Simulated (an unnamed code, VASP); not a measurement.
# ZnSe (Stilleite): VASP beside the unnamed code, part 2 of 2

Aim: how closely do two programs agree when they are given the same cell, functional and k mesh? The cell is taken from a series of runs on this material, whose earlier steps may have relaxed, scaled, displaced or heated it; both programs get it as it stands.

VASP 6.6.1 and the unnamed code.

So far: The starting structure; VASP: zone-centre phonons, LDA.

### Step 3. The unnamed code: zone-centre phonons, LDA

Level of this step: the unnamed code beside VASP: Kohn-Sham DFT, plane waves, LDA (unnamed code).

The unnamed code runs on its PAW soft_1 files.

The same cell, functional (in two slightly different forms) and mesh now go to the unnamed code, which takes its cutoff from its data sets.

File input.yaml:

```yaml
crystal:
  lattice:
    - [0.0, 2.8115121799, 2.7495531937]
    - [2.8115121799, 0.0, 2.7495531937]
    - [2.8115121799, 2.8115121799, 0.0]
  atoms:
    - { symbol: Zn, position: [0.0, 0.0, 0.0] }
    - { symbol: Se, position: [0.75, 0.75, 0.75] }
kpoints:
  mp_grid: { grid: [12, 12, 12] }
hamiltonian:
  xc: lda
  pseudopotentials: { kind: paw, paw: { folder: soft_1 }, xc_functional: pbe }
scf:
  occupations: { method: fixed }
output:
  eigenvalues: true
phonons:
  method: dfpt
  dielectric: true
  rigid_motions: translations
```

Launch:

```console
$ dft run input.yaml --threads 4 --pin off --max-ram 10240MiB --backend cpu --events-out ev --progress --plain --runs-dir out
```

Numbers of over 12 decimals in the logs are rounded to 6 here.

Output:

```text
Engine: dft, aarch64-unknown-linux-gnu
Pseudopotentials: kind: paw
Pseudopotential: Zn, paw, valence charge 12, recommended cutoff 420 eV (normal), soft_1/Zn.paw
Pseudopotential: Se, paw, valence charge 16, recommended cutoff 420 eV (normal), soft_1/Se.paw
Functional definition: SPW92
  exchange = slater_x
  correlation = pw_c
Crystal: 2 atoms, lattice volume = 43.468 Å³
Basis set: ecut = 420 eV, 869 PW (Γ), exchange–correlation on 54×54×54 points (8 copies of the dense FFT grid, shifted against one another)
Bands: 18, of which v1, the nominal top of the filled ones, is band 14 counted from 1 (13 counted from 0)
Symmetry: 8 space group operations
k-points: 868 of 1728 (irreducible under 1 space group operation, time reversal used)
Non-local potential: Zn, projectors of the file, l = 0: 2, l = 1: 2, l = 2: 3, l = 3: 1
Non-local potential: Se, projectors of the file, l = 0: 2, l = 1: 2, l = 2: 3, l = 3: 1
PAW form: soft (Blöchl's): semilocal exchange-correlation on the pseudo side does not see the compensation charge
PAW frozen core: Zn, regenerated for the run's functional, and the local potential with it (the file was generated under x = pbe(κ = 0.804, μ = 0.219515), c = pbe(β = 0.066725))
PAW frozen core: Se, regenerated for the run's functional, and the local potential with it (the file was generated under x = pbe(κ = 0.804, μ = 0.219515), c = pbe(β = 0.066725))
PAW one-centre angular grid: Zn, 590 points (default); XC on 64 Gauss nodes
PAW one-centre angular grid: Se, 590 points (default); XC on 64 Gauss nodes
Initial density: superposition of atomic densities (chi_scale 0.1, normalization cell, long waves kept (reshape's long-wave potential 0.00 eV rms))
Initial wavefunctions: pseudopotential atomic-orbital guess
Functional: x = slater, c = lda
SCF iter   1: F=—  HF=-8631.205929 eV  |F-HF|=—  |Δ(HF+E_count)|=         —  Δρ=5.96e-2  dr2=9.88e-1  ethr=3.10e-3  ⟨swp⟩=4.3  Hψ=74735  notcnv=0  defer=1387
preconditioner: auto → none  [insulator: Δε(μ)=1.137 eV  Ē_g=12.984 eV  n_scr=14 (ndim 8)  ℏωp=23.9 eV  f_vac=0.038  ε∞_Penn≈4.4]
SCF iter   2: F=—  HF=-8630.953030 eV  |F-HF|=—  |Δ(HF+E_count)|=   2.53e-1  Δρ=2.68e-2  dr2=1.92e-1  ethr=3.10e-3  ⟨swp⟩=3.0  Hψ=34470  notcnv=0  defer=1642
SCF iter   3: F=—  HF=-8630.866967 eV  |F-HF|=—  |Δ(HF+E_count)|=   8.61e-2  Δρ=1.17e-2  dr2=3.10e-2  ethr=6.86e-4  ⟨swp⟩=2.0  Hψ=31254  notcnv=0  defer=1658
SCF iter   4: F=—  HF=-8630.858902 eV  |F-HF|=—  |Δ(HF+E_count)|=   8.06e-3  Δρ=2.76e-3  dr2=1.81e-3  ethr=1.11e-4  ⟨swp⟩=2.2  Hψ=31476  notcnv=0  defer=1714
SCF iter   5: F=—  HF=-8630.859197 eV  |F-HF|=—  |Δ(HF+E_count)|=   2.95e-4  Δρ=1.00e-3  dr2=3.02e-4  ethr=6.46e-6  ⟨swp⟩=2.1  Hψ=25329  notcnv=0  defer=1732
SCF iter   6: F=—  HF=-8630.859249 eV  |F-HF|=—  |Δ(HF+E_count)|=   5.21e-5  Δρ=6.26e-5  dr2=1.19e-6  ethr=1.08e-6  ⟨swp⟩=2.0  Hψ=29512  notcnv=0  defer=1732
SCF iter   7: F=—  HF=-8630.859247 eV  |F-HF|=—  |Δ(HF+E_count)|=   1.69e-6  Δρ=2.25e-5  dr2=2.23e-7  ethr=4.24e-9  ⟨swp⟩=2.0  Hψ=27781  notcnv=0  defer=216
SCF iter   8: F=—  HF=-8630.859247 eV  |F-HF|=—  |Δ(HF+E_count)|=   9.10e-8  Δρ=8.06e-6  dr2=1.43e-8  ethr=7.95e-10  ⟨swp⟩=2.4  Hψ=27038  notcnv=0  defer=223
SCF iter   9: F=—  HF=-8630.859247 eV  |F-HF|=—  |Δ(HF+E_count)|=   3.27e-9  Δρ=6.60e-7  dr2=1.06e-10  ethr=5.10e-11  ⟨swp⟩=2.3  Hψ=24229  notcnv=0  defer=216
SCF iter  10: F=-8630.859247 eV  HF=-8630.859247 eV  |F-HF|=0.00e0  |Δ(HF+E_count)|=  4.91e-11  Δρ=5.27e-8  dr2=3.99e-13  ethr=1.00e-12  ⟨swp⟩=8.0  Hψ=99137  notcnv=0
SCF 1 converged in 10 iterations: F = -8630.859247 eV  dr2 = 3.99e-13
  greatest PAW one-centre occupation: 1.000 electrons in one spin orbital (limit 2), on the Se atom at site 1 (counted from 0), in its partial waves of l = 2
NSCF: frozen V_eff on 3 k-points
DFPT response loops at Γ: preconditioner auto → none (the input reference at scf.mixing.eps_inf says where Resta's filter doesn't serve); β = 0.50; Broyden in place of MSR1
── the response to a field inside a basis, on 14×14×14 k-points: an SCF that follows is theirs, and a resumed run solves both again ──
Bands: 15, of which v1, the nominal top of the filled ones, is band 14 counted from 1 (13 counted from 0)
k-points: 735
Initial density: handed on by an earlier stage of this run
Initial wavefunctions: pseudopotential atomic-orbital guess (no wavefunctions were taken with the density)
Eigensolver: Dense (735 Hₖ)
SCF iter   1: F=—  HF=-8630.858498 eV  |F-HF|=—  |Δ(HF+E_count)|=         —  Δρ=1.38e-4  dr2=2.52e-6  ethr=1.00e-1
preconditioner: auto → none  [insulator: Δε(μ)=1.257 eV  Ē_g=9.658 eV  n_scr=14 (ndim 8)  ℏωp=23.9 eV  f_vac=0.094  ε∞_Penn≈7.1]
SCF iter   2: F=—  HF=-8630.858496 eV  |F-HF|=—  |Δ(HF+E_count)|=   1.34e-6  Δρ=1.48e-4  dr2=4.07e-6  ethr=9.02e-9
SCF iter   3: F=—  HF=-8630.858498 eV  |F-HF|=—  |Δ(HF+E_count)|=   1.25e-6  Δρ=1.06e-4  dr2=2.82e-6  ethr=9.02e-9
SCF iter   4: F=-8630.858496 eV  HF=-8630.858496 eV  |F-HF|=1.70e-8  |Δ(HF+E_count)|=   1.51e-6  Δρ=1.06e-5  dr2=2.58e-8  ethr=9.02e-9
SCF 1 converged in 4 iterations: F = -8630.858496 eV  dr2 = 2.58e-8
DFPT response loops at Γ: mixed as the last ones told, above
WARN: field response: ε∞ stands inside a basis, on 14×14×14 points; the force constants stand on the 12×12×12 k-mesh, whose period is 11.99 times the interband length at k = (0.0000, 0.0000, 0.0000), direct gap 1.159 eV, under 14: take them and everything formed from them as unconverged, and compare with a denser kpoints.mp_grid
SCF converged after 10 iterations
Free energy (F): -8630.859247 eV
Harris-Foulkes:  -8630.859247 eV  (|F-HF|=0.00e0)
Internal energy: -8630.859247 eV  (E = F + TS)
E sigma→0 (E₀):  -8630.859247 eV
Fermi energy:    6.903672 eV
--- Per-component energies (eV) ---
  E_band       = -386.906078
  E_kinetic    = 260.438682
  E_local      = -4779.722374  (includes V_loc(G=0)·N_el)
  E_nonlocal   = 471.790261
  E_hartree    = 2210.175945
  E_xc         = -163.023188
  E_vxc        = -142.869012  (∫ρ·V_xc dr)
  E_paw        = -3871.130578  (= ΣΔE_a)
  E_vpaw       = -616.894901  (= ΣTr[D̂ρ^β])
  E_aug_tail   = -0.000630  (compensation charges beyond the density's cutoff)
  E_ewald      = -2763.161869
  E_core_change = 3.774503  (= ΣΔE_core)
  E_smearing   = -0.000000  (= −TS)
  E_closure    = 0.000000  (closes the sum)
  Σ components = -8630.859247   (vs F -8630.859247, Δ=0.00e0)
--- Band table (eV; the first three rows and the last of 868) ---
  k-point 0: bands = [... 10 lower, 0.4210, 6.8214, 6.8214, 6.9037, 8.0629, 12.5470, 12.5557, 12.5557]
  k-point 1: bands = [... 10 lower, 0.4199, 6.0429, 6.7397, 6.8024, 8.7114, 12.4770, 12.6830, 12.6881]
  k-point 2: bands = [... 10 lower, 0.4179, 4.8186, 6.5324, 6.6111, 9.3599, 12.6252, 12.9659, 13.0074]
  k-point 867: bands = [... 10 lower, 0.5929, 1.2587, 5.8388, 5.9733, 9.2764, 13.0497, 13.2437, 15.3109]
--- Phonons (Γ-DFPT): 4 representative perturbations + reference, on 868 of 1728 k-points (Σ response iterations 13) ---
  k mesh reduced under 1 symmetry operation, with k and −k counted as one. Each operation leaves every solved perturbation unchanged. A smaller set is not considered because the run solves the response to a homogeneous field
  ASR residual: 7.845e-5 → 0.000e0 eV/Å²; symmetrization residual: 9.937e-6 eV/Å²
  ASR residual per site (eV/Å²): 7.84e-5 3.75e-5
  Γ frequencies (cm⁻¹): 0.00 0.00 0.00 213.69 215.44 215.44
  ε∞ (high-frequency dielectric tensor):
        7.564883    -0.000000     0.000000
       -0.000000     7.564883     0.000000
        0.000000     0.000000     7.483205
  ε⁰ (static dielectric tensor: ions relaxed, cell fixed):
       10.305914    -0.000000     0.000000
       -0.000000    10.305914     0.000000
        0.000000     0.000000    10.079045
  ε⁰ − ε∞ (ionic part):
        2.741031    -0.000000     0.000000
       -0.000000     2.741031    -0.000000
        0.000000    -0.000000     2.595839
  softest optical mode at Γ: 213.69 cm⁻¹; the repairs (sum rule, projections) moved no ω² at Γ by more than (0.76 cm⁻¹)²
  Born effective charges Z* (e; rows j = field, columns β = displacement):
    site 0:
         2.00498    0.00000    0.00000
         0.00000    2.00498   -0.00000
         0.00000   -0.00000    1.93528
    site 1:
        -2.00498    0.00000   -0.00000
         0.00000   -2.00498    0.00000
        -0.00000    0.00000   -1.93528
  Z* charge neutrality: 4.469e-4 e pre-enforcement
  solved inside a basis spanned on kpoints, on 14×14×14 k-points transformed towards the longest dipole: ε∞ is read to err by 2.0e-2, Z* by 1.7e-2 e (field_mesh: kpoints solves on kpoints); Z* is corrected for what the basis lacks
  optical modes at Γ without the LO–TO term, one row a degenerate level:
      ω (cm⁻¹)  modes    IR ((D/Å)²/amu)
        213.69      1             2.4158
        215.44      2             5.1858
  optical modes at Γ + LO–TO along q̂ = [1.0000, 0.0000, 0.0000]:
      ω (cm⁻¹)  modes    IR ((D/Å)²/amu)
        213.69      1             2.4158
        215.44      1             2.5929
        251.46      1             2.5929
  optical modes at Γ + LO–TO along q̂ = [0.0000, 1.0000, 0.0000]:
      ω (cm⁻¹)  modes    IR ((D/Å)²/amu)
        213.69      1             2.4158
        215.44      1             2.5929
        251.46      1             2.5929
  optical modes at Γ + LO–TO along q̂ = [0.0000, 0.0000, 1.0000]:
      ω (cm⁻¹)  modes    IR ((D/Å)²/amu)
        215.44      2             5.1858
        248.00      1             2.4158
```

Run time: 2.8 min. Hardware: 4 threads of Arm Neoverse V2, shared host; peak memory 3.4 GiB.

The column dr2 measures how far the density is from self-consistency, as an energy; F and HF (Harris–Foulkes) agree once it is small.

### Step 4. Comparison

Known differences besides the potentials themselves: the two LDA forms differ slightly; fixed occupations in the unnamed code, narrow Gaussian smearing in VASP; VASP's response is taken on the typed mesh, the unnamed code refines its own for the field response alone; the data sets hold 28 valence electrons in the unnamed code (on its PAW soft_1 files) and 18 in VASP; the cutoff is 420 eV in the unnamed code and 500 eV in VASP; VASP's log shows a relativistic correction to its local exchange, the unnamed code's none. Total energies have different zeros and are not compared.

Compared:

```tsv
quantity	unnamed code	VASP	difference
ε∞ xx	7.56	7.58	-0.19 %
ε∞ yy	7.56	7.58	-0.19 %
ε∞ zz	7.48	7.52	-0.50 %
Born charge of Zn1 (mean of the diagonal) (e)	1.98	1.98	0.00
Born charge of Se2 (mean of the diagonal) (e)	-1.98	-1.98	0.00
optical mode 1 (cm⁻¹)	213.7	215.3	-0.74 %
optical mode 2 to 3 (cm⁻¹)	215.4	217.3	-0.85 %
```

Modes are paired by rising frequency, not by their patterns, so a pair may set unlike modes beside each other; they are those without the splitting of longitudinal modes.

### Step 5. Results

| Item | Value |
| --- | --- |
| r.m.s. difference of the optical zone-centre modes, each program's sorted by frequency (zone-centre phonons, LDA) | 1.8 cm⁻¹ |
| difference in optical mode 2 to 3 (zone-centre phonons, LDA) | -0.9 % |

What this shows: The r.m.s. difference of the optical zone-centre modes, each program's sorted by frequency is 1.8 cm⁻¹ (zone-centre phonons, LDA). The data sets hold unlike numbers of valence electrons (28 in the unnamed code and 18 in VASP), so part of the differences may come from the potentials. Among the rows given in per cent, the largest difference of the zone-centre phonons, LDA pair is in optical mode 2 to 3, -0.9 %. Such differences can come from data sets, numerical settings and the points named under the comparisons, not from the functional's error against experiment.

[Lines on the potential files, build, host, timing and source positions are cut from VASP's logs without a mark.]

[Logs are printed without paths, hosts, clocks, repeated set-up lines and the standing remarks that a program may print on its own settings, such as how far it seeks lower states.]

[Hosts, paths, dates, database ids (printed as entryN), source tags and the programs' standing remarks are cut or masked in the printed files.]

[VASP runs that did not converge can be left out without a line of their own.]
